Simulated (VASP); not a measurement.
# NbB2 (P6/mmm) in VASP: notebook

NbB2 is run at these levels: r2SCAN; tasks: relaxation of cell and atoms, single point.

Program: VASP 6.6.1. These are calculated values, not measurements. Logs are shortened: lines on timing, memory, paths and dates and some standing lists are left out, and cuts for length are marked.

## (1) The cell of the first run

It takes space group P6/mmm (No. 191, hexagonal). Conventional cell: a = 3.086 Å, b = 3.086 Å, c = 3.306 Å, α = 90.00°, β = 90.00°, γ = 120.00°. Nb (site symmetry 6/mmm) has 12 B at 2.43 Å and 6 Nb at 3.09 Å within 3.2 Å. B (site symmetry -6m2) has 3 B at 1.78 Å within 2.4 Å.

## (2) Relaxation of cell and atoms, r2SCAN

File POSCAR:

```
NbB2
1.0
    3.0860000000      0.0000000000      0.0000000000
   -1.5430000000      2.6725543961      0.0000000000
    0.0000000000      0.0000000000      3.3060000000
Nb B
1 2
Direct
    0.0000000000      0.0000000000      0.0000000000
    0.3333333333      0.6666666667      0.5000000000
    0.6666666667      0.3333333333      0.5000000000
```

File INCAR.step1:

```
  PREC = Accurate
  ENCUT = 600
  ISMEAR = 0
  SIGMA = 0.1
  LREAL = False
  LASPH = True
  NELM = 100
  GGA = PE
  ALGO = Normal
  EDIFF = 1E-4
  LWAVE = True
  LCHARG = False
```

File INCAR.step2:

```
  PREC = Accurate
  ENCUT = 600
  EDIFF = 1E-7
  ISMEAR = 0
  SIGMA = 0.1
  LREAL = False
  LASPH = True
  NELM = 100
  ALGO = Normal
  ISIF = 3
  LWAVE = False
  LCHARG = False
  METAGGA = R2SCAN
  LMIXTAU = True
  IBRION = 2
  NSW = 100
  EDIFFG = -0.005
  ISTART = 1
```

File KPOINTS:

```
regular mesh
0
Gamma
  15 15 12
```

Potentials or basis: VASP PAW PBE potentials, release 64 (Nb_sv, B).

The run is started by

```sh
$ cat potpaw_PBE.64/Nb_sv/POTCAR potpaw_PBE.64/B/POTCAR > POTCAR
$ cp INCAR.step1 INCAR
$ mpirun -np 1 vasp_std > vasp.out
$ cp INCAR.step2 INCAR
$ mpirun -np 1 vasp_std > vasp.out
```

OUTCAR:

```text
PREC = Accurate
   ENCUT = 600
   EDIFF = 1E-7
   ISMEAR = 0
   LREAL = False
   LASPH = True
   NELM = 100
   ISIF = 3
   METAGGA = R2SCAN
   IBRION = 2
   NSW = 100
   EDIFFG = -0.005
   ISTART = 1

 ion  position               nearest neighbor table
   1  0.000  0.000  0.000-   2 2.43   3 2.43   2 2.43   3 2.43   3 2.43   3 2.43   2 2.43   2 2.43
                             3 2.43   3 2.43   2 2.43   2 2.43
   2  0.333  0.667  0.500-   3 1.78   3 1.78   3 1.78   1 2.43   1 2.43   1 2.43   1 2.43   1 2.43
                             1 2.43
   3  0.667  0.333  0.500-   2 1.78   2 1.78   2 1.78   1 2.43   1 2.43   1 2.43   1 2.43   1 2.43
                             1 2.43

  LATTYP: Found a hexagonal cell.
 ALAT       =     3.0860000000
 C/A-ratio  =     1.0712896954

  Lattice vectors:

 A1 = (   3.0860000000,   0.0000000000,   0.0000000000)
 A2 = (  -1.5430000000,   2.6725543961,   0.0000000000)
 A3 = (   0.0000000000,   0.0000000000,   3.3060000000)

Analysis of symmetry for initial positions (statically):
=====================================================================
 Subroutine PRICEL returns:
 Original cell was already a primitive cell.

 Routine SETGRP: Setting up the symmetry group for a
 hexagonal supercell.

 Subroutine GETGRP returns: Found 24 space group operations
 (whereof 24 operations were pure point group operations)
 out of a pool of 24 trial point group operations.

The static configuration has the point symmetry D_6h.

Analysis of symmetry for dynamics (positions and initial velocities):
=====================================================================
 Subroutine PRICEL returns:
 Original cell was already a primitive cell.

 Routine SETGRP: Setting up the symmetry group for a
 hexagonal supercell.

 Subroutine GETGRP returns: Found 24 space group operations
 (whereof 24 operations were pure point group operations)
 out of a pool of 24 trial point group operations.

The dynamic configuration has the point symmetry D_6h.

 Subroutine INISYM returns: Found 24 space group operations
 (whereof 24 operations are pure point group operations),
 and found     1 'primitive' translations

----------------------------------------------------------------------------------------

                                     Primitive cell

  volume of cell :      27.2662

  direct lattice vectors                    reciprocal lattice vectors
     3.086000000  0.000000000  0.000000000     0.324044070  0.187086931  0.000000000
    -1.543000000  2.672554396  0.000000000     0.000000000  0.374173862  0.000000000
[... 106 lines left out ...]
     AMIX     =   0.40;   BMIX     =  1.00
     AMIX_MAG =   1.60;   BMIX_MAG =  1.00
  volume/ion in A,a.u.               =       9.09        61.33
  Fermi-wavevector in a.u.,A,eV,Ry     =   1.451390  2.742730 28.661138  2.106534
  Thomas-Fermi vector in A             =   2.568893
   LORBIT       =      0    0 simple, 1 ext, 2 COOP (PROOUT), +10 PAW based schemes
   METAGGA = R2SCAN    functional components
   LHFCALC =     F    Hartree Fock is set to
   AEXX    =    0.0000 exact exchange contribution
   IVDW    =     0    specifies the selected vdW correction
   LEPSILON=     F    determine dielectric tensor
   LRPA    =     F    only Hartree local field effects (RPA)
 conjugate gradient relaxation of ions
 non-spin polarized calculation
 Gauss-broadening in eV      SIGMA  =   0.10
  energy-cutoff  :      600.00
  volume of cell :       27.27
 maximum number of plane-waves:       928
 NGX is ok and might be reduce to    28
   NGX = 13   NGY = 13   NGZ = 13

--------------------------------------- Ionic step        1  -------------------------------------------

 number of electron      19.0000000 magnetization

 Free energy of the ion-electron system (eV)
  ---------------------------------------------------
  ext. energy  EPLUGINS =         0.00000000
  ---------------------------------------------------
  free energy    TOTEN  =       -41.79285189 eV

  energy without entropy =      -41.78892810  energy(sigma->0) =      -41.79089000

------------------------ aborting loop because EDIFF is reached ----------------------------------------

  FORCE on cell =-STRESS in cart. coord.  units (eV):
  Direction    XX          YY          ZZ          XY          YZ          ZX
  --------------------------------------------------------------------------------------
  -------------------------------------------------------------------------------------
  Total        0.8078389      0.8078389      0.7306806      0.0000000      0.0000000     -0.0000000
  in kB       47.4689909     47.4689909     42.9351365      0.0000000      0.0000000     -0.0000000
  external PRESSURE =      45.9577061 kB  Pullay stress =       0.0000000 kB
[... 172 lines left out ...]
--------------------------------------- Ionic step        6  -------------------------------------------

 number of electron      19.0000000 magnetization

 Free energy of the ion-electron system (eV)
  ---------------------------------------------------
  ext. energy  EPLUGINS =         0.00000000
  ---------------------------------------------------
  free energy    TOTEN  =       -41.79866447 eV

  energy without entropy =      -41.79464362  energy(sigma->0) =      -41.79665405

 E-fermi :  12.6656     XC(G=0): -14.1688

 val. band max:       12.6056350921   @ k =   0.2000  -0.0000   0.2500
 cond. band min:      12.6672121274   @ k =   0.2667   0.2000   0.2500
 fundamental gap:      0.0615770353
 Fermi energy:        12.6655539766

 k-point     1 :       0.0000    0.0000    0.0000
  band No.  band energies     occupation
      1     -45.0361      2.00000
      2     -20.5084      2.00000
      3     -20.0362      2.00000
      4     -20.0362      2.00000
      5      -2.6157      2.00000
      6       8.1237      2.00000
      7       8.1237      2.00000
      8       8.2124      2.00000
      9       9.2073      2.00000
     10      13.9657      0.00000
     11      13.9657      0.00000
     12      15.9614      0.00000
     13      15.9614      0.00000
[... 354 lines left out ...]
  band No.  band energies     occupation
      1     -44.9316      2.00000
      2     -20.7349      2.00000
      3     -20.3960      2.00000
      4     -20.3573      2.00000
      5       2.1557      2.00000
      6       2.3287      2.00000
      7       5.2329      2.00000
      8       7.6821      2.00000
      9      10.1567      2.00000
     10      10.8243      2.00000
     11      13.7191      0.00000
     12      14.9685      0.00000
     13      18.1381      0.00000

 [... further k-points ...]
[... 5 lines left out ...]
  --------------------------------------------------------------------------------------
  -------------------------------------------------------------------------------------
  Total        0.0128126      0.0128126      0.0114681     -0.0000000      0.0000000     -0.0000000
  in kB        0.7418399      0.7418399      0.6639958     -0.0000000      0.0000000     -0.0000000
  external PRESSURE =       0.7158919 kB  Pullay stress =       0.0000000 kB
[... 18 lines left out ...]
  FREE ENERGIE OF THE ION-ELECTRON SYSTEM (eV)
  ---------------------------------------------------
  free  energy   TOTEN  =       -41.7986644734 eV

  energy  without entropy=      -41.7946436240  energy(sigma->0) =      -41.79665405

 reached required accuracy - stopping structural energy minimisation
```

OSZICAR.step1:

```text
N       E                     dE             d eps       ncg     rms          rms(c)
DAV:   1     0.169782629258E+03    0.16978E+03   -0.11047E+04  4914   0.162E+03
DAV:   2    -0.185001229743E+02   -0.18828E+03   -0.18343E+03  5639   0.519E+02
DAV:   3    -0.286970829682E+02   -0.10197E+02   -0.98416E+01  7579   0.968E+01
DAV:   4    -0.291970600625E+02   -0.49998E+00   -0.49804E+00  7607   0.208E+01
DAV:   5    -0.292127710333E+02   -0.15711E-01   -0.15690E-01  7806   0.309E+00    0.120E+01
DAV:   6    -0.257889722522E+02    0.34238E+01   -0.16352E+01  8110   0.332E+01    0.299E+00
DAV:   7    -0.258165970744E+02   -0.27625E-01   -0.50774E-01  5904   0.718E+00    0.189E+00
DAV:   8    -0.258191250256E+02   -0.25280E-02   -0.87911E-02  9398   0.265E+00    0.427E-01
DAV:   9    -0.258193138835E+02   -0.18886E-03   -0.29170E-03  7353   0.658E-01    0.127E-01
DAV:  10    -0.258191157130E+02    0.19817E-03   -0.35114E-04  5516   0.184E-01    0.387E-02
DAV:  11    -0.258191220583E+02   -0.63453E-05   -0.45902E-05  3567   0.116E-01
   1 F= -.25819122E+02 E0= -.25816976E+02  d E =-.429184E-02
```

Wall time 14 min (1 thread of Intel Xeon 6975P-C (Granite Rapids), shared host); peak memory 0.24 GiB.

Results:

| Property | Result |
| --- | --- |
| Free energy | -41.7987 eV |
| Relaxed volume | 9.22 Å³/atom |
| Relaxed cell | a = 3.101 Å, b = 3.101 Å, c = 3.323 Å, α = 90.00°, β = 90.00°, γ = 120.00° |
| Space group after relaxing (to 0.05 Å) | P6/mmm (No. 191) |
| Energy gained by relaxing | 1.9 meV/atom |
| Ionic steps | 6 |
| Pressure after relaxing | 0.1 GPa |

The path:
| step | energy change (eV) | largest force (eV/Å) | pressure (GPa) | volume (Å³) |
| --- | --- | --- | --- | --- |
| 1 | 0.0000 | 0.0000 | 4.60 | 27.27 |
| 2 | 0.0072 | 0.0000 | -6.43 | 28.31 |
| 3 | -0.0058 | 0.0000 | -0.01 | 27.68 |
| 4 | -0.0058 | 0.0000 | 0.08 | 27.67 |
| 5 | -0.0058 | 0.0000 | 0.07 | 27.67 |
| 6 | -0.0058 | 0.0000 | 0.07 | 27.67 |

Final structure:
```
Nb B
1.0
     3.10113    0.00000    0.00000
    -1.55057    2.68566    0.00000
     0.00000    0.00000    3.32250
Nb B
1 2
Direct
  0.00000 0.00000 0.00000
  0.33333 0.66667 0.50000
  0.66667 0.33333 0.50000
```

Levels at points of the mesh, in eV from the Fermi level:
| k point | band 6 | band 7 | band 8 | band 9 | band 10 | band 11 | band 12 | band 13 |
| --- | --- | --- | --- | --- | --- | --- | --- | --- |
| (0.00, 0.00, 0.00) | -4.54 | -4.54 | -4.45 | -3.46 | 1.30 | 1.30 | 3.30 | 3.30 |
| (0.00, 0.00, 0.50) | -9.13 | -2.09 | -2.09 | -1.86 | -1.86 | -1.22 | -1.22 | 0.69 |

Caveat: the PAW data sets were made with another functional, which shifts forces and pressure a little. Zero-point motion and thermal expansion aren't in these numbers.

## (3) Single point, r2SCAN

POSCAR is that of step 2.

File INCAR.step1:

```
PREC = Accurate
ENCUT = 520
ISMEAR = 0
SIGMA = 0.1
LREAL = F
LASPH = T
NELM = 100
NBANDS = 16
GGA = PE
ALGO = Normal
EDIFF = 1E-4
LWAVE = T
LCHARG = F
```

File INCAR.step2:

```
PREC = Accurate
ENCUT = 520
EDIFF = 1E-7
ISMEAR = 0
SIGMA = 0.1
LREAL = F
LASPH = T
NELM = 100
ALGO = Normal
ISIF = 2
LWAVE = F
LCHARG = F
METAGGA = R2SCAN
LMIXTAU = T
NBANDS = 16
ISTART = 1
```

File KPOINTS:

```
regular mesh
0
Gamma
  6 6 6
```

Potentials or basis: VASP PAW PBE potentials, release 64 (Nb_sv, B).

The run is started by

```sh
$ cat potpaw_PBE.64/Nb_sv/POTCAR potpaw_PBE.64/B/POTCAR > POTCAR
$ cp INCAR.step1 INCAR
$ mpirun -np 1 vasp_std > vasp.out
$ cp INCAR.step2 INCAR
$ mpirun -np 1 vasp_std > vasp.out
```

OUTCAR:

```text
PREC = Accurate
   ENCUT = 520
   EDIFF = 1E-7
   ISMEAR = 0
   LREAL = F
   LASPH = T
   NELM = 100
   ISIF = 2
   METAGGA = R2SCAN
   ISTART = 1

 ion  position               nearest neighbor table
   1  0.000  0.000  0.000-   2 2.43   3 2.43   2 2.43   3 2.43   3 2.43   3 2.43   2 2.43   2 2.43
                             3 2.43   3 2.43   2 2.43   2 2.43
   2  0.333  0.667  0.500-   3 1.78   3 1.78   3 1.78   1 2.43   1 2.43   1 2.43   1 2.43   1 2.43
                             1 2.43
   3  0.667  0.333  0.500-   2 1.78   2 1.78   2 1.78   1 2.43   1 2.43   1 2.43   1 2.43   1 2.43
                             1 2.43

  LATTYP: Found a hexagonal cell.
 ALAT       =     3.0860000000
 C/A-ratio  =     1.0712896954

  Lattice vectors:

 A1 = (   3.0860000000,   0.0000000000,   0.0000000000)
 A2 = (  -1.5430000000,   2.6725543961,   0.0000000000)
 A3 = (   0.0000000000,   0.0000000000,   3.3060000000)

Analysis of symmetry for initial positions (statically):
=====================================================================
 Subroutine PRICEL returns:
 Original cell was already a primitive cell.

[... 167 lines left out ...]
  ---------------------------------------------------
  free energy    TOTEN  =       -41.77264267 eV

  energy without entropy =      -41.76774835  energy(sigma->0) =      -41.77019551

 E-fermi :  12.8036     XC(G=0): -14.2509

 val. band max:       12.6824265001   @ k =   0.1667  -0.0000   0.1667
 cond. band min:      12.8229582272   @ k =   0.1667  -0.0000   0.3333
 fundamental gap:      0.1405317271
 Fermi energy:        12.8036392117

 k-point     1 :       0.0000    0.0000    0.0000
  band No.  band energies     occupation
      1     -44.7819      2.00000
      2     -20.2570      2.00000
      3     -19.7773      2.00000
      4     -19.7773      2.00000
      5      -2.5161      2.00000
      6       8.2600      2.00000
[... 433 lines left out ...]
      3     -20.3505      2.00000
      4     -19.8791      2.00000
      5       0.3354      2.00000
      6       5.1447      2.00000
[... 8 lines left out ...]
     15      20.7180      0.00000
     16      25.1711      0.00000

 [... further k-points ...]
[... 5 lines left out ...]
  --------------------------------------------------------------------------------------
  -------------------------------------------------------------------------------------
  Total        0.8464618      0.8464618      0.7884542     -0.0000000     -0.0000000      0.0000000
  in kB       49.7384938     49.7384938     46.3299394     -0.0000000     -0.0000000      0.0000000
  external PRESSURE =      48.6023090 kB  Pullay stress =       0.0000000 kB

 VOLUME and BASIS-vectors are now :
 -----------------------------------------------------------------------------
  energy-cutoff  :      520.00
  volume of cell :       27.27
      direct lattice vectors                 reciprocal lattice vectors
     3.086000000  0.000000000  0.000000000     0.324044070  0.187086931  0.000000000
    -1.543000000  2.672554396  0.000000000     0.000000000  0.374173862  0.000000000
     0.000000000  0.000000000  3.306000000     0.000000000  0.000000000  0.302480339

 POSITION                                       TOTAL-FORCE (eV/Angst)
 -----------------------------------------------------------------------------------
      0.00000      0.00000      0.00000         0.000000      0.000000      0.000000
     -0.00000      1.78170      1.65300        -0.000000      0.000000      0.000000
      1.54300      0.89085      1.65300         0.000000      0.000000      0.000000
 -----------------------------------------------------------------------------------
    total drift:                               -0.000000      0.000000     -0.000000

  FREE ENERGIE OF THE ION-ELECTRON SYSTEM (eV)
  ---------------------------------------------------
  free  energy   TOTEN  =       -41.7726426714 eV

  energy  without entropy=      -41.7677483487  energy(sigma->0) =      -41.77019551
```

OUTCAR.step1:

```text
PREC = Accurate
   ENCUT = 520
   ISMEAR = 0
   LREAL = F
[... 686 lines left out ...]
      0.00000      0.00000      0.00000         0.000000      0.000000     -0.000000
     -0.00000      1.78170      1.65300         0.000000      0.000000      0.000000
      1.54300      0.89085      1.65300        -0.000000      0.000000     -0.000000
 -----------------------------------------------------------------------------------
    total drift:                               -0.000000      0.000000     -0.000000

  FREE ENERGIE OF THE ION-ELECTRON SYSTEM (eV)
  ---------------------------------------------------
  free  energy   TOTEN  =       -25.8011267269 eV

  energy  without entropy=      -25.7957681591  energy(sigma->0) =      -25.79844744
```

OSZICAR.step1:

```text
N       E                     dE             d eps       ncg     rms          rms(c)
DAV:   1     0.141446592187E+03    0.14145E+03   -0.99680E+03   896   0.117E+03
DAV:   2    -0.227914811415E+02   -0.16424E+03   -0.15777E+03  1144   0.397E+02
DAV:   3    -0.289210639555E+02   -0.61296E+01   -0.60517E+01  1392   0.660E+01
DAV:   4    -0.291403812941E+02   -0.21932E+00   -0.21913E+00  1152   0.114E+01
DAV:   5    -0.291488351372E+02   -0.84538E-02   -0.84533E-02  1456   0.183E+00    0.120E+01
DAV:   6    -0.257781471867E+02    0.33707E+01   -0.13015E+01  1424   0.266E+01    0.292E+00
DAV:   7    -0.258011231380E+02   -0.22976E-01   -0.43859E-01  1080   0.571E+00    0.199E+00
DAV:   8    -0.258019773909E+02   -0.85425E-03   -0.56447E-02  1584   0.199E+00    0.249E-01
DAV:   9    -0.258011792541E+02    0.79814E-03   -0.54487E-03  1304   0.707E-01    0.117E-01
DAV:  10    -0.258011267269E+02    0.52527E-04   -0.58346E-04  1128   0.223E-01
   1 F= -.25801127E+02 E0= -.25798447E+02  d E =-.535857E-02
```

Run time: 22 s. Hardware: 1 thread of Intel Xeon 6975P-C (Granite Rapids), shared host; peak memory 0.15 GiB.

What came out:

```yaml
Free_energy: -41.7726 eV
Pressure: 4.9 GPa
```

Levels at points of the mesh, in eV from the Fermi level:
```tsv
k point	band 5	band 6	band 7	band 8	band 9	band 10	band 11	band 12	band 13	band 14
(0.00, 0.00, 0.00)	-15.32	-4.54	-4.54	-4.45	-3.42	1.43	1.43	3.42	3.42	4.53
(0.50, 0.00, 0.00)	-11.23	-10.57	-5.55	-4.66	-4.52	0.41	1.83	2.81	3.47	6.31
(0.00, 0.00, 0.50)	-12.89	-9.14	-2.07	-2.07	-1.81	-1.81	-1.17	-1.17	0.80	4.57
(0.50, 0.00, 0.50)	-12.19	-8.78	-6.63	-6.16	-3.68	2.39	3.20	3.73	5.42	5.43
```

Caveat: the k points lie up to 0.39 Å⁻¹ apart; the PAW data sets were made with another functional, which shifts forces and pressure a little.

## (4) Single point, r2SCAN

This run uses another cell than the first one, of 9.24 Å³/atom, 1.017 times its volume.

File POSCAR:

```
NbB2
1.0
    3.1015729400      0.0000000000      0.0000000000
   -1.5507864700      2.6860409577      0.0000000000
    0.0000000000      0.0000000000      3.3277007064
Nb B
1 2
Direct
    0.0000000000      0.0000000000      0.0000000000
    0.3333333333      0.6666666667      0.5000000000
    0.6666666667      0.3333333333      0.5000000000
```

File INCAR.step1:

```
  PREC = Accurate
  ENCUT = 520
  ISMEAR = -1
  SIGMA = 0.15
  LREAL = F
  LASPH = T
  NELM = 100
  NBANDS = 16
  GGA = PE
  ALGO = Normal
  EDIFF = 1E-4
  LWAVE = T
  LCHARG = F
```

File INCAR.step2:

```
  PREC = Accurate
  ENCUT = 520
  EDIFF = 1E-7
  ISMEAR = -1
  SIGMA = 0.15
  LREAL = F
  LASPH = T
  NELM = 100
  ALGO = Normal
  ISIF = 2
  LWAVE = F
  LCHARG = F
  METAGGA = R2SCAN
  LMIXTAU = T
  NBANDS = 16
  ISTART = 1
```

File KPOINTS:

```
Automatic mesh
0
Gamma
  15 15 12
```

The run is started by

```sh
$ cat potpaw_PBE.64/Nb_sv/POTCAR potpaw_PBE.64/B/POTCAR > POTCAR
$ cp INCAR.step1 INCAR
$ mpirun -np 1 vasp_std > vasp.out
$ cp INCAR.step2 INCAR
$ mpirun -np 1 vasp_std > vasp.out
```

It took 1.8 min on 1 thread of Intel Xeon 6975P-C (Granite Rapids), shared host; peak memory 0.21 GiB.

The run converged. Its results:

```yaml
Free_energy: -41.8311 eV
Pressure: -0.2 GPa
```

Stress tensor (GPa, compression positive):
```
-0.10  0.00  0.00
 0.00 -0.10  0.00
 0.00  0.00 -0.31
```

Levels at points of the mesh, in eV from the Fermi level:
```
           k point  band 7  band 8  band 9  band 10  band 11  band 12
(0.00, 0.00, 0.00)   -4.51   -4.44   -3.46     1.31     1.31     3.29
(0.00, 0.00, 0.50)   -2.07   -2.07   -1.83    -1.83    -1.21    -1.21
```

Caveat: the PAW data sets were made with another functional, which shifts forces and pressure a little.

## (5) Summary

```csv
task,cell,k mesh,cutoff (eV),smearing,gap on the mesh (eV),pressure (GPa)
relaxation of cell and atoms,"relaxed from a = 3.086, b = 3.086, c = 3.306 Å, angles 90.0, 90.0, 120.0°, 3 atoms",15 × 15 × 12,600,gaussian 0.1 eV,none,0.1
single point,"a = 3.086, b = 3.086, c = 3.306 Å, angles 90.0, 90.0, 120.0°, 3 atoms",6 × 6 × 6,520,gaussian 0.1 eV,none,4.9
single point,"a = 3.102, b = 3.102, c = 3.328 Å, angles 90.0, 90.0, 120.0°, 3 atoms",15 × 15 × 12,520,fermi-dirac 0.15 eV,none,-0.2
```

Alike in all rows: level r2SCAN; potentials or basis VASP PAW PBE potentials, release 64 (Nb_sv, B); no spin polarisation.

Caveats: some runs use coarse meshes; the PAW data sets were made with another functional, which shifts forces and pressure a little.

Total energies depend on the potentials used, so only differences within one code and one set of settings carry meaning.
